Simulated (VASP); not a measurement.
# SrNiO2 (Cmcm) in VASP: single point with PBEsol+U

Aim: the single point of SrNiO2 with PBEsol+U.

All numbers are computed with VASP 6.6.1; they aren't measurements. Logs are shortened: lines on timing, memory, paths and dates and some standing lists are left out, and cuts for length are marked.

## (1) The cell of the first run

The structure is orthorhombic, space group Cmcm (No. 63). Conventional cell: a = 3.581 Å, b = 16.362 Å, c = 3.915 Å, α = 90.00°, β = 90.00°, γ = 90.00°. Within 3.2 Å of Sr (site symmetry m2m) lie 7 O at 2.45 to 2.66 Å and 4 Ni at 3.19 Å. Within 2.5 Å of Ni (site symmetry m2m) lie 4 O at 1.90 to 1.96 Å. O (site symmetry m2m) has 3 Ni at 1.90 to 1.96 Å and 2 Sr at 2.59 Å and 2 O at 2.66 Å within 2.7 Å. O (site symmetry m2m) has 1 Ni at 1.96 Å and 5 Sr at 2.45 to 2.66 Å within 2.7 Å.

## (2) Single point, PBEsol+U, collinear spin

INCAR

```
  PREC = Accurate
  ENCUT = 520
  EDIFF = 1E-7
  ISMEAR = 0
  SIGMA = 0.05
  LREAL = F
  LASPH = T
  NELM = 150
  ALGO = Normal
  ISIF = 2
  LWAVE = F
  LCHARG = F
  ISPIN = 2
  MAGMOM = 0.01 0.01 1.74 1.74 0.22 0.22 0.09 0.09
  LORBIT = 11
  NUPDOWN = 4.4
  LMAXMIX = 4
  LDAU = T
  LDAUTYPE = 2
  LDAUL = -1 2 -1
  LDAUU = 0 4 0
  LDAUJ = 0 0 0
  LDAUPRINT = 1
  GGA = PS
  NBANDS = 46
```

KPOINTS

```
Automatic mesh
0
Gamma
  5 5 5
```

POSCAR

```
SrNiO2
1.0
    1.7905001500     -8.1810007100      0.0000000000
    1.7905001500      8.1810007100      0.0000000000
    0.0000000000      0.0000000000      3.9150003400
Sr Ni O
2 2 4
Direct
    0.6690000000      0.3310000000      0.2500000000
    0.3310000000      0.6690000000      0.7500000000
    0.9390000000      0.0610000000      0.2500000000
    0.0610000000      0.9390000000      0.7500000000
    0.0550000000      0.9450000000      0.2500000000
    0.9450000000      0.0550000000      0.7500000000
    0.8190000000      0.1810000000      0.2500000000
    0.1810000000      0.8190000000      0.7500000000
```

Potentials or basis: VASP PAW PBE potentials, release 64 (Sr_sv, Ni, O).

Started as:

```
cat potpaw_PBE.64/Sr_sv/POTCAR potpaw_PBE.64/Ni/POTCAR potpaw_PBE.64/O/POTCAR > POTCAR
mpirun -np 1 vasp_std > vasp.out
```

OUTCAR:

```text
PREC = Accurate
   ENCUT = 520
   EDIFF = 1E-7
   ISMEAR = 0
   LREAL = F
   LASPH = T
   NELM = 150
   ISIF = 2
   ISPIN = 2
   LORBIT = 11
   NUPDOWN = 4.4
   GGA = PS

 ion  position               nearest neighbor table
   1  0.669  0.331  0.250-   7 2.45   5 2.59   5 2.59   8 2.66   8 2.66   8 2.66   8 2.66   4 3.19
                             4 3.19   4 3.19   4 3.19   2 3.75   2 3.75   2 3.75   2 3.75
   2  0.331  0.669  0.750-   8 2.45   6 2.59   6 2.59   7 2.66   7 2.66   7 2.66   7 2.66   3 3.19
                             3 3.19   3 3.19   3 3.19   1 3.75   1 3.75   1 3.75   1 3.75
   3  0.939  0.061  0.250-   5 1.90   6 1.96   6 1.96   7 1.96   4 2.80   4 2.80   2 3.19   2 3.19
                             2 3.19   2 3.19
   4  0.061  0.939  0.750-   6 1.90   5 1.96   5 1.96   8 1.96   3 2.80   3 2.80   1 3.19   1 3.19
                             1 3.19   1 3.19
   5  0.055  0.945  0.250-   3 1.90   4 1.96   4 1.96   1 2.59   1 2.59
   6  0.945  0.055  0.750-   4 1.90   3 1.96   3 1.96   2 2.59   2 2.59
   7  0.819  0.181  0.250-   3 1.96   1 2.45   2 2.66   2 2.66   2 2.66   2 2.66
   8  0.181  0.819  0.750-   4 1.96   2 2.45   1 2.66   1 2.66   1 2.66   1 2.66

  LATTYP: Found a base centered orthorhombic cell.
 ALAT       =     3.5810003000
 B/A-ratio  =     4.5691147862
 C/A-ratio  =     1.0932700397

  Lattice vectors:

 A1 = (   1.7905001500,  -8.1810007100,   0.0000000000)
 A2 = (   1.7905001500,   8.1810007100,   0.0000000000)
 A3 = (   0.0000000000,   0.0000000000,   3.9150003400)

Analysis of symmetry for initial positions (statically):
=====================================================================
 Subroutine PRICEL returns:
 Original cell was already a primitive cell.

 Routine SETGRP: Setting up the symmetry group for a
 base centered orthorhombic supercell.

 Subroutine GETGRP returns: Found  8 space group operations
 (whereof  4 operations were pure point group operations)
 out of a pool of  8 trial point group operations.

The static configuration has the point symmetry C_2h.
 The point group associated with its full space group is D_2h.

Analysis of symmetry for dynamics (positions and initial velocities):
=====================================================================
 Subroutine PRICEL returns:
 Original cell was already a primitive cell.

 Routine SETGRP: Setting up the symmetry group for a
 base centered orthorhombic supercell.

 Subroutine GETGRP returns: Found  8 space group operations
 (whereof  4 operations were pure point group operations)
 out of a pool of  8 trial point group operations.

The dynamic configuration has the point symmetry C_2h.
 The point group associated with its full space group is D_2h.
[... 234 lines left out ...]

 number of electron      64.0000001 magnetization       4.3999960

 Free energy of the ion-electron system (eV)
  ---------------------------------------------------
  ext. energy  EPLUGINS =         0.00000000
  ---------------------------------------------------
  free energy    TOTEN  =       -45.67353046 eV

  energy without entropy =      -45.66161242  energy(sigma->0) =      -45.66757144

 E-fermi :   2.7868     XC(G=0): -10.6517

 val. band max:        6.1086444652   @ k =   0.0000   0.0000   0.0000
 cond. band min:       2.7889656382   @ k =  -0.4000   0.2000   0.4000
 fundamental gap:     -3.3196788270
 Fermi energy:         6.1090923738

 spin component 1

 k-point     1 :       0.0000    0.0000    0.0000
  band No.  band energies     occupation
      1     -29.9296      1.00000
      2     -29.8619      1.00000
      3     -15.5150      1.00000
      4     -14.9293      1.00000
      5     -13.7618      1.00000
      6     -13.4881      1.00000
[... 2249 lines left out ...]
     43      11.5069      0.00000
     44      11.6582      0.00000

 [... further k-points ...]

 [bands above 44 left out]

------------------------ aborting loop because EDIFF is reached ----------------------------------------

  FORCE on cell =-STRESS in cart. coord.  units (eV):
  Direction    XX          YY          ZZ          XY          YZ          ZX
  --------------------------------------------------------------------------------------
  -------------------------------------------------------------------------------------
  Total       -0.6325881     -1.1724249     -3.5992855      0.0000000      0.0000000      0.0000000
  in kB       -8.8366769    -16.3777045    -50.2787285      0.0000000      0.0000000      0.0000000
  external PRESSURE =     -25.1643700 kB  Pullay stress =       0.0000000 kB

 VOLUME and BASIS-vectors are now :
 -----------------------------------------------------------------------------
  energy-cutoff  :      520.00
  volume of cell :      114.69
      direct lattice vectors                 reciprocal lattice vectors
     1.790500150 -8.181000710  0.000000000     0.279251582 -0.061117218  0.000000000
     1.790500150  8.181000710  0.000000000     0.279251582  0.061117218  0.000000000
     0.000000000  0.000000000  3.915000340     0.000000000  0.000000000  0.255427819

 POSITION                                       TOTAL-FORCE (eV/Angst)
 -----------------------------------------------------------------------------------
      1.79050     -2.76518      0.97875         0.000000     -0.061446     -0.000000
      1.79050      2.76518      2.93625         0.000000      0.061446     -0.000000
      1.79050     -7.18292      0.97875         0.000000      0.327118      0.000000
      1.79050      7.18292      2.93625         0.000000     -0.327118     -0.000000
      1.79050      7.28109      0.97875         0.000000      0.060740     -0.000000
      1.79050     -7.28109      2.93625         0.000000     -0.060740     -0.000000
      1.79050     -5.21948      0.97875         0.000000     -0.454875     -0.000000
      1.79050      5.21948      2.93625         0.000000      0.454875     -0.000000
 -----------------------------------------------------------------------------------
    total drift:                               -0.000000      0.000000     -0.000000

  FREE ENERGIE OF THE ION-ELECTRON SYSTEM (eV)
  ---------------------------------------------------
  free  energy   TOTEN  =       -45.6735304564 eV

  energy  without entropy=      -45.6616124185  energy(sigma->0) =      -45.66757144

 total charge

# of ion       s       p       d       tot
------------------------------------------
    1        2.010   5.770   0.250   8.030
    2        2.010   5.770   0.250   8.030
    3        0.430   0.490   8.274   9.194
    4        0.430   0.490   8.274   9.194
    5        1.556   3.416   0.000   4.972
    6        1.556   3.416   0.000   4.972
    7        1.552   3.391   0.000   4.943
    8        1.552   3.391   0.000   4.943
--------------------------------------------------
tot         11.096  26.134  17.049  54.279

 magnetization (x)

# of ion       s       p       d       tot
------------------------------------------
    1        0.002   0.002   0.012   0.016
    2        0.002   0.002   0.012   0.016
    3        0.009   0.013   1.595   1.617
    4        0.009   0.013   1.595   1.617
    5        0.020   0.307   0.000   0.327
    6        0.020   0.307   0.000   0.327
    7        0.006   0.121   0.000   0.127
    8        0.006   0.121   0.000   0.127
--------------------------------------------------
tot          0.075   0.886   3.212   4.173
```

OSZICAR:

```text
N       E                     dE             d eps       ncg     rms          rms(c)
DAV:   1     0.658110201708E+03    0.65811E+03   -0.29552E+04  4968   0.150E+03
DAV:   2     0.328330332671E+02   -0.62528E+03   -0.57801E+03  5188   0.401E+02
DAV:   3    -0.509320712570E+02   -0.83765E+02   -0.81262E+02  5874   0.155E+02
[... 17 lines left out ...]
DAV:  21    -0.456735412295E+02    0.25315E-03   -0.14271E-03  7368   0.170E-01    0.301E-02
DAV:  22    -0.456735301605E+02    0.11069E-04   -0.90799E-05  7068   0.499E-02    0.120E-02
DAV:  23    -0.456735303787E+02   -0.21828E-06   -0.11456E-05  6642   0.142E-02    0.546E-03
DAV:  24    -0.456735304946E+02   -0.11591E-06   -0.34127E-06  7194   0.789E-03    0.384E-03
DAV:  25    -0.456735304564E+02    0.38283E-07   -0.55870E-07  3808   0.483E-03
   1 F= -.45673530E+02 E0= -.45667571E+02  d E =-.119180E-01  mag=     4.4000
```

Run time: 23 min. Hardware: 1 thread of Intel Xeon 8259CL, shared host; peak memory 0.58 GiB.

Results:

| Item | Value |
| --- | --- |
| Free energy | -45.6735 eV |
| Pressure | -2.5 GPa |
| Largest force | 0.455 eV/Å |
| Net moment | 4.40 μB per cell |
| Site moments | Sr +0.02; Ni +1.62; O +0.33, +0.13 (each value once) μB |
| Valence electrons inside the program's atomic spheres | Sr 8.03; Ni 9.19; O 4.97, 4.94 (each value once) |

Forces on the atoms (eV/Å):
```
Sr   0.000 -0.061  0.000
Sr   0.000  0.061  0.000
Ni   0.000  0.327  0.000
Ni   0.000 -0.327  0.000
O    0.000  0.061  0.000
O    0.000 -0.061  0.000
O    0.000 -0.455  0.000
O    0.000  0.455  0.000
```

Eigenvalues of the final occupation matrices:
| site | spin | trace | eigenvalues |
| --- | --- | --- | --- |
| site 3 d | 1 | 4.95 | 0.95 0.97 0.98 0.98 1.07 |
| site 3 d | 2 | 3.35 | 0.31 0.51 0.64 0.92 0.98 |
| site 4 d | 1 | 4.95 | 0.95 0.97 0.98 0.98 1.07 |
| site 4 d | 2 | 3.35 | 0.31 0.51 0.64 0.92 0.98 |

Caveat: the PAW data sets were made with another functional, which shifts forces and pressure a little; the total moment is fixed, so each spin has its own Fermi level.
